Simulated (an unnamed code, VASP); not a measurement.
**KMgF3: VASP beside the unnamed code**

One calculation is typed for both programs; each brings its own data sets. How far apart do they land? The cell is taken from a series of runs on this material, whose earlier steps may have relaxed, scaled, displaced or heated it; both programs get it as it stands.

Main program and level: unnamed code; plane waves, with VASP 6.6.1 beside it; PBE.

### 1. The structure

It takes space group P4/mmm (No. 123, tetragonal). The conventional cell has a = 3.986 Å, b = 3.986 Å, c = 3.906 Å, α = 90.00°, β = 90.00°, γ = 90.00°. K has 12 F at 2.79 to 2.82 Å nearest. Nearest to Mg lie 6 F at 1.95 to 1.99 Å. Nearest to F lie 2 Mg at 1.99 Å and 4 K at 2.79 Å. Nearest to F lie 2 Mg at 1.95 Å and 4 K at 2.82 Å. Farther neighbours and most contacts between anions are not listed.

Coordinates:

```
K Mg F
1.0
     3.90618    0.00000    0.00000
     0.00000    3.98590    0.00000
     0.00000    0.00000    3.98590
K Mg F
1 1 3
Direct
  0.50000 0.50000 0.50000
  0.00000 0.00000 0.00000
  0.00000 0.00000 0.50000
  0.00000 0.50000 0.00000
  0.50000 0.00000 0.00000
```

### 2. VASP: single point, PBE

With cell and atoms fixed, the geometry can't cause a difference; cores, projectors, grids and the points listed under the comparison can.

Lines of VASP's logs that name or quote its potential files are left out.

INCAR reads:

```
SYSTEM = KMgF3
  PREC = Accurate
  ENCUT = 520
  EDIFF = 1E-7
  ISMEAR = 0
  SIGMA = 0.01
  LREAL = .False.
  LASPH = .True.
  NELM = 60
  ALGO = Normal
  ISIF = 2
  LWAVE = .False.
  LCHARG = .False.
  GGA = PE
  NBANDS = 24
```

POSCAR reads:

```
KMgF3
1.0
    3.9061820000      0.0000000000      0.0000000000
    0.0000000000      3.9859000000      0.0000000000
    0.0000000000      0.0000000000      3.9859000000
K Mg F
1 1 3
Direct
    0.5000000000      0.5000000000      0.5000000000
    0.0000000000      0.0000000000      0.0000000000
    0.0000000000      0.0000000000      0.5000000000
    0.0000000000      0.5000000000      0.0000000000
    0.5000000000      0.0000000000      0.0000000000
```

KPOINTS reads:

```
regular mesh
0
Gamma
  6 6 6
  0 0 0
```

PAW data sets: K_sv, Mg and F (PBE family, release 64).

The run is started by

```console
mpirun -np 1 vasp_std > vasp.out
```

Numbers of over 12 decimals in the logs are rounded to 6 here.

The log of the run:

```text
[banner, memory and clock lines left out]
POSCAR found type information on POSCAR K MgF
 POSCAR found :  3 types and       5 ions
 LDA part: xc-table for (Slater+PW92), standard interpolation
 POSCAR, INCAR and KPOINTS ok, starting setup
 FFT: planning ... GRIDC
 FFT: planning ... GRID_SOFT
 FFT: planning ... GRID
 WAVECAR not read
 entering main loop
N       E                     dE             d eps       ncg     rms          rms(c)
DAV:   1     0.217828644074E+03    0.21783E+03   -0.17507E+04  2000   0.128E+03
DAV:   2    -0.151457000348E+02   -0.23297E+03   -0.22450E+03  2416   0.343E+02
DAV:   3    -0.260762955137E+02   -0.10931E+02   -0.10870E+02  2720   0.684E+01
DAV:   4    -0.265798994130E+02   -0.50360E+00   -0.50352E+00  2624   0.883E+00
DAV:   5    -0.265825333557E+02   -0.26339E-02   -0.26339E-02  2544   0.719E-01    0.905E+00
DAV:   6    -0.243703184385E+02    0.22122E+01   -0.70923E+00  2264   0.193E+01    0.413E+00
DAV:   7    -0.243722992316E+02   -0.19808E-02   -0.30933E-01  2248   0.301E+00    0.244E+00
DAV:   8    -0.243729711650E+02   -0.67193E-03   -0.72923E-02  2416   0.241E+00    0.326E-01
DAV:   9    -0.243722902652E+02    0.68090E-03   -0.16689E-02  2424   0.898E-01    0.151E-01
DAV:  10    -0.243725517717E+02   -0.26151E-03   -0.97020E-04  2264   0.210E-01    0.948E-02
DAV:  11    -0.243725597812E+02   -0.80095E-05   -0.37104E-05  2448   0.511E-02    0.530E-02
DAV:  12    -0.243725447105E+02    0.15071E-04   -0.81657E-05  2232   0.615E-02    0.550E-03
DAV:  13    -0.243725449658E+02   -0.25533E-06   -0.20353E-06  2472   0.982E-03    0.144E-03
DAV:  14    -0.243725449589E+02    0.68962E-08   -0.23389E-07  2152   0.384E-03
   1 F= -.24372545E+02 E0= -.24372545E+02  d E =-.176418E-76
```

Parts of OUTCAR (step 2):

```text
 ion  position               nearest neighbor table
   1  0.500  0.500  0.500-   3 2.79   4 2.79   4 2.79   3 2.79   3 2.79   4 2.79   4 2.79   3 2.79
                             5 2.82   5 2.82   5 2.82   5 2.82   2 3.43   2 3.43   2 3.43   2 3.43
   2  0.000  0.000  0.000-   5 1.95   5 1.95   3 1.99   3 1.99   4 1.99   4 1.99   1 3.43   1 3.43
                             1 3.43   1 3.43   1 3.43   1 3.43   1 3.43   1 3.43
   3  0.000  0.000  0.500-   2 1.99   2 1.99   1 2.79   1 2.79   1 2.79   1 2.79
   4  0.000  0.500  0.000-   2 1.99   2 1.99   1 2.79   1 2.79   1 2.79   1 2.79
   5  0.500  0.000  0.000-   2 1.95   2 1.95   1 2.82   1 2.82   1 2.82   1 2.82

----------------------------------------------------------------------------------------

  volume of cell :      62.0591

  direct lattice vectors                    reciprocal lattice vectors
     3.906182000  0.000000000  0.000000000     0.256004457  0.000000000  0.000000000
     0.000000000  3.985900000  0.000000000     0.000000000  0.250884367  0.000000000
     0.000000000  0.000000000  3.985900000     0.000000000  0.000000000  0.250884367

 Following reciprocal coordinates:
            Coordinates               Weight
  0.000000  0.000000  0.000000      1.000000
  0.166667  0.000000  0.000000      2.000000
  0.333333  0.000000  0.000000      2.000000
  0.500000  0.000000  0.000000      1.000000
  0.000000  0.166667  0.000000      4.000000
  0.166667  0.166667  0.000000      8.000000
  0.333333  0.166667  0.000000      8.000000
  0.500000  0.166667  0.000000      4.000000
  0.000000  0.333333  0.000000      4.000000
  0.166667  0.333333  0.000000      8.000000
  0.333333  0.333333  0.000000      8.000000
  0.500000  0.333333  0.000000      4.000000
  0.000000  0.500000  0.000000      2.000000
[...]
13      -2.5594      2.00000
     14      -2.3756      2.00000
     15      -2.3755      2.00000
     16      -1.5134      2.00000
     17       9.5453      0.00000
     18      10.3415      0.00000
     19      11.3282      0.00000
     20      11.3668      0.00000
     21      11.3864      0.00000
     22      11.3941      0.00000
     23      12.8435      0.00000
     24      13.1518      0.00000

 k-point    17 :       0.0000    0.1667    0.1667
  band No.  band energies     occupation
      1     -27.0970      2.00000
      2     -21.6214      2.00000
      3     -21.0251      2.00000
      4     -21.0154      2.00000
      5     -10.6258      2.00000
      6     -10.5755      2.00000
      7     -10.5637      2.00000
      8      -4.1164      2.00000
      9      -3.9179      2.00000
     10      -3.6683      2.00000
     11      -2.4876      2.00000
     12      -2.2610      2.00000
     13      -2.2180      2.00000
     14      -2.1234      2.00000
     15      -1.9382      2.00000
     16      -1.8453      2.00000
     17       6.8736      0.00000
     18       9.0397      0.00000
     19       9.2300      0.00000
     20      10.9289      0.00000
     21      11.0249      0.00000
     22      11.1862      0.00000
     23      12.7744      0.00000
     24      14.8184      0.00000

 k-point    18 :       0.1667    0.1667    0.1667
  band No.  band energies     occupation
      1     -27.0894      2.00000
      2     -21.5827      2.00000
      3     -21.0638      2.00000
      4     -21.0121      2.00000
      5     -10.6218      2.00000
      6     -10.6195      2.00000
      7     -10.5339      2.00000
      8      -4.3261      2.00000
      9      -3.6464      2.00000
     10      -3.6264      2.00000
     11      -2.5975      2.00000
     12      -2.4727      2.00000
     13      -2.4722      2.00000
     14      -1.9849      2.00000
     15      -1.8692      2.00000
     16      -1.8664      2.00000
     17       7.2520      0.00000
     18       9.3485      0.00000
     19       9.4233      0.00000
     20      10.9406      0.00000
     21      11.0399      0.00000
     22      11.3284      0.00000
     23      12.8432      0.00000
     24      14.9654      0.00000

 k-point    19 :       0.3333    0.1667    0.1667
  band No.  band energies     occupation
      1     -27.0743      2.00000
      2     -21.4811      2.00000
      3     -21.1655      2.00000
      4     -21.0048      2.00000
      5     -10.6456      2.00000
      6     -10.6138      2.00000
      7     -10.5369      2.00000
      8      -4.4747      2.00000
      9      -3.5255      2.00000
     10      -3.3443      2.00000
     11      -3.0546      2.00000
     12      -2.7560      2.00000
     13      -2.4443      2.00000
     14      -1.9587      2.00000
     15      -1.9575      2.00000
     16      -1.9084      2.00000
     17       8.2238      0.00000
     18       9.8397      0.00000
     19       9.9014      0.00000
     20      10.9738      0.00000
     21      11.1467      0.00000
     22      11.5408      0.00000
     23      12.9601      0.00000
     24      14.4844      0.00000

 [... further k-points ...]

------------------------ aborting loop because EDIFF is reached ----------------------------------------

  FORCE on cell =-STRESS in cart. coord.  units (eV):
  Direction    XX          YY          ZZ          XY          YZ          ZX
  --------------------------------------------------------------------------------------
  augment    63.02202    63.04379    63.04379     0.00000    -0.00000     0.00000
  -------------------------------------------------------------------------------------
  Total        2.6118825      1.6966959      1.6966959      0.0000000      0.0000000      0.0000000
  in kB       67.4308991     43.8035508     43.8035508      0.0000000      0.0000000      0.0000000
  external PRESSURE =      51.6793336 kB  Pullay stress =       0.0000000 kB

 VOLUME and BASIS-vectors are now :
 -----------------------------------------------------------------------------
  energy-cutoff  :      520.00
  volume of cell :       62.06
      direct lattice vectors                 reciprocal lattice vectors
     3.906182000  0.000000000  0.000000000     0.256004457  0.000000000  0.000000000
     0.000000000  3.985900000  0.000000000     0.000000000  0.250884367  0.000000000
     0.000000000  0.000000000  3.985900000     0.000000000  0.000000000  0.250884367

 POSITION                                       TOTAL-FORCE (eV/Angst)
 -----------------------------------------------------------------------------------
      1.95309      1.99295      1.99295         0.000000      0.000000      0.000000
      0.00000      0.00000      0.00000         0.000000      0.000000      0.000000
      0.00000      0.00000      1.99295         0.000000      0.000000      0.000000
      0.00000      1.99295      0.00000         0.000000      0.000000      0.000000
      1.95309      0.00000      0.00000         0.000000      0.000000      0.000000
 -----------------------------------------------------------------------------------
    total drift:                                0.000000     -0.000000      0.000000

  FREE ENERGIE OF THE ION-ELECTRON SYSTEM (eV)
  ---------------------------------------------------
  free  energy   TOTEN  =       -24.3725449589 eV

  energy  without entropy=      -24.3725449589  energy(sigma->0) =      -24.37254496

[... 5 further parts left out ...]
```

The gap is read on the k-mesh alone, so it is an upper bound where the band edges lie off the mesh.

### 3. The unnamed code: single point, PBE

The unnamed code runs on its default PAW (the set named soft_2) files.

The same cell, functional and mesh now go to the unnamed code, which takes its cutoff from its data sets.

input.yaml reads:

```yaml
crystal:
  lattice:
    - [3.906182, 0.0, 0.0]
    - [0.0, 3.9859, 0.0]
    - [0.0, 0.0, 3.9859]
  atoms:
    - { symbol: K, position: [0.5, 0.5, 0.5] }
    - { symbol: Mg, position: [0.0, 0.0, 0.0] }
    - { symbol: F, position: [0.0, 0.0, 0.5] }
    - { symbol: F, position: [0.0, 0.5, 0.0] }
    - { symbol: F, position: [0.5, 0.0, 0.0] }
kpoints:
  mp_grid: { grid: [6, 6, 6] }
scf:
  occupations: { method: fixed }
hamiltonian:
  xc: pbe
  pseudopotentials: { kind: paw }
output:
  optics:
    e_range: [0, 40]
    de: 0.05
    sigma: 0.15
    nscf_kmesh: { grid: [6, 6, 6] }
    bands: auto
```

The run is started by

```console
dft run input.yaml --threads 2 --pin off --max-ram 5120MiB --backend cpu --events-out ev --progress --plain --runs-dir out
```

The log of the run:

```text
Engine: dft, x86_64-unknown-linux-gnu
Pseudopotentials: kind: paw
Pseudopotential: K, paw, valence charge 9, recommended cutoff 420 eV (normal), K.paw
Pseudopotential: Mg, paw, valence charge 10, recommended cutoff 420 eV (normal), Mg.paw
Pseudopotential: F, paw, valence charge 7, recommended cutoff 420 eV (normal), F.paw
Functional definition: PBE
  parameter kappa = 0.804
  parameter beta = 0.066725
  exchange = pbe_x(kappa = kappa, mu = beta*pi^2/3)
  correlation = pbe_c(beta = beta)
Crystal: 5 atoms, lattice volume = 62.059 Å³
Basis set: ecut = 420 eV, 1229 PW (Γ)
Bands: 25, of which v1, the nominal top of the filled ones, is band 20 counted from 1 (19 counted from 0)
Symmetry: 16 space group operations
Space group: P4/mmm (ITA 123), of the structure as read, at distance tolerance 4.0e-5 Å
k-points: 40 of 216
Non-local potential: K, projectors of the file, l = 0: 3, l = 1: 2, l = 2: 2
Non-local potential: Mg, projectors of the file, l = 0: 3, l = 1: 2, l = 2: 1
Non-local potential: F, projectors of the file, l = 0: 2, l = 1: 2, l = 2: 1
PAW form: soft (Blöchl's): semilocal exchange-correlation on the pseudo side does not see the compensation charge
PAW one-centre angular grid: K, 110 points (default); XC on 64 Gauss nodes
PAW one-centre angular grid: Mg, 110 points (default); XC on 64 Gauss nodes
PAW one-centre angular grid: F, 110 points (default); XC on 64 Gauss nodes
Initial density: superposition of atomic densities (neutral atoms: chi_scale 0, normalization atom), corrected by the library's trained network
Initial wavefunctions: pseudopotential atomic-orbital guess
Functional: x = pbe(κ = 0.804, μ = 0.219515), c = pbe(β = 0.066725)
SCF iter   1: F=—  HF=-5894.657571 eV  |F-HF|=—  |Δ(HF+E_count)|=         —  Δρ=4.81e-4  dr2=2.96e-5  ethr=1.77e-3  ⟨swp⟩=4.3  Hψ=4221  notcnv=0  defer=61
preconditioner: auto → Resta (q_TF=auto, 2.536 Å⁻¹)  ε∞=2.9  [insulator: Δε(μ)=7.477 eV  Ē_g=19.346 eV  n_scr=18 (ndim 8)  ℏωp=26.7 eV  f_vac=0.031  ε∞_Penn≈2.9]
SCF iter   2: F=—  HF=-5894.657319 eV  |F-HF|=—  |Δ(HF+E_count)|=   2.52e-4  Δρ=2.64e-4  dr2=1.17e-5  ethr=7.41e-8  ⟨swp⟩=3.1  Hψ=2749  notcnv=0  defer=116
SCF iter   3: F=—  HF=-5894.657453 eV  |F-HF|=—  |Δ(HF+E_count)|=   1.34e-4  Δρ=1.21e-4  dr2=4.74e-6  ethr=2.94e-8  ⟨swp⟩=2.0  Hψ=1817  notcnv=0  defer=72
SCF iter   4: F=—  HF=-5894.657457 eV  |F-HF|=—  |Δ(HF+E_count)|=   3.99e-6  Δρ=3.15e-5  dr2=3.55e-7  ethr=1.18e-8  ⟨swp⟩=2.0  Hψ=1546  notcnv=0  defer=43
SCF iter   5: F=—  HF=-5894.657458 eV  |F-HF|=—  |Δ(HF+E_count)|=   8.75e-7  Δρ=1.39e-5  dr2=7.80e-8  ethr=8.88e-10  ⟨swp⟩=2.0  Hψ=1712  notcnv=0  defer=40
SCF iter   6: F=—  HF=-5894.657458 eV  |F-HF|=—  |Δ(HF+E_count)|=   4.87e-8  Δρ=4.21e-6  dr2=6.17e-9  ethr=1.95e-10  ⟨swp⟩=2.0  Hψ=1537  notcnv=0  defer=40
SCF iter   7: F=—  HF=-5894.657458 eV  |F-HF|=—  |Δ(HF+E_count)|=   2.31e-9  Δρ=1.87e-6  dr2=1.27e-9  ethr=1.54e-11  ⟨swp⟩=2.0  Hψ=1572  notcnv=0  defer=40
SCF iter   8: F=—  HF=-5894.657458 eV  |F-HF|=—  |Δ(HF+E_count)|=  1.48e-10  Δρ=3.41e-7  dr2=5.59e-11  ethr=3.18e-12  ⟨swp⟩=2.0  Hψ=1548  notcnv=0  defer=40
SCF iter   9: F=-5894.657458 eV  HF=-5894.657458 eV  |F-HF|=0.00e0  |Δ(HF+E_count)|=  2.82e-11  Δρ=4.30e-8  dr2=1.07e-12  ethr=1.00e-12  ⟨swp⟩=8.2  Hψ=4162  notcnv=0
SCF 1 converged in 9 iterations: F = -5894.657458 eV  dr2 = 1.07e-12
  greatest PAW one-centre occupation: 1.000 electrons in one spin orbital (limit 2), on the Mg atom at site 1 (counted from 0), in its partial waves of l = 0
NSCF: frozen V_eff on 40 k-points
output.optics: what the bands over the 89 summed would add to eps1, eps2 and the energy-loss function is held between a lower and an upper bound (5 Lanczos steps). eps1, eps2 and their loss function (loss_summed_bands) are given on every row as the summed bands alone make them. Along an axis, on a row where the two bounds hold the loss function to about 1 % of the greater of itself and 0.5 % of |1/eps|, its cell (loss_completed) is given, with the completed eps1 and eps2 that it is formed of (a cell that is left empty reads nan in the table and null in the record). The two bounds hold it so along every axis on all 801 rows up to 40.000 eV. [rest of the remark cut]
SCF converged after 9 iterations
Free energy (F): -5894.657458 eV
Harris-Foulkes:  -5894.657458 eV  (|F-HF|=0.00e0)
Internal energy: -5894.657458 eV  (E = F + TS)
E sigma→0 (E₀):  -5894.657458 eV
Fermi energy:    3.051712 eV
--- Per-component energies (eV) ---
  E_band       = -491.794649
  E_kinetic    = 957.834057
  E_local      = -3705.692557  (includes V_loc(G=0)·N_el)
  E_nonlocal   = 328.041287
  E_hartree    = 1348.691859
  E_xc         = -407.541997
  E_vxc        = -514.363304  (∫ρ·V_xc dr)
  E_paw        = -1676.219670  (= ΣΔE_a)
  E_vpaw       = -255.004090  (= ΣTr[D̂ρ^β])
  E_aug_tail   = 0.006188  (compensation charges beyond the density's cutoff)
  E_ewald      = -2739.776626
  E_smearing   = -0.000000  (= −TS)
  E_closure    = 0.000000  (closes the sum)
  Σ components = -5894.657458   (vs F -5894.657458, Δ=0.00e0)
--- Band table (eV; the first three rows and the last of 40) ---
  k-point 0: bands = [... 16 lower, 2.4327, 2.7267, 2.7267, 2.7275, 10.5344, 13.1177, 13.2107, 15.2182, ... 1 higher]
  k-point 1: bands = [... 16 lower, 2.3776, 2.4648, 2.6720, 2.6731, 11.0172, 13.3677, 13.4915, 15.3690, ... 1 higher]
  k-point 2: bands = [... 16 lower, 2.2398, 2.2658, 2.5624, 2.5634, 12.1916, 13.8811, 13.9871, 15.6772, ... 1 higher]
  k-point 39: bands = [... 16 lower, 1.9496, 3.0346, 3.0517, 3.0517, 13.5848, 13.5848, 13.5880, 17.0364, ... 1 higher]
```

Wall time 59 s (2 threads of Intel Xeon Platinum 8259CL at 2.50GHz (Skylake/Cascade Lake), shared host).

### 4. Differences

Known differences besides the potentials themselves: fixed occupations in the unnamed code, narrow Gaussian smearing in VASP; the data sets hold 40 valence electrons in the unnamed code (on its default PAW (the set named soft_2) files) and 32 in VASP; the cutoff is 420 eV in the unnamed code and 520 eV in VASP. Total energies have different zeros and are not compared.

Both answers:

| quantity | unnamed code | VASP | difference |
| --- | --- | --- | --- |
| gap on the k mesh (eV) | 7.483 | 7.453 | +0.030 |

A gap on the mesh is an upper bound, since the band edges may lie between its points.

### 5. Outcome

- difference in gap on the k mesh (single point, PBE): 0.030 eV

**Reading.** The difference in gap on the k mesh is 0.030 eV (single point, PBE), within the 0.08 eV picked in this series as the mark of a large difference. The data sets hold unlike numbers of valence electrons (40 in the unnamed code and 32 in VASP), so part of the differences may come from the potentials. Such differences can come from data sets, numerical settings and the points named under the comparisons, not from the functional's error against experiment.

[Lines on the potential files, build, host, timing and source positions are cut from VASP's logs without a mark.]

[Logs are printed without paths, hosts, clocks, repeated set-up lines and the standing remarks that a program may print on its own settings, such as how far it seeks lower states.]

[Hosts, paths, dates, database ids (printed as entryN), source tags and the programs' standing remarks are cut or masked in the printed files.]

[VASP runs that did not converge can be left out without a line of their own.]
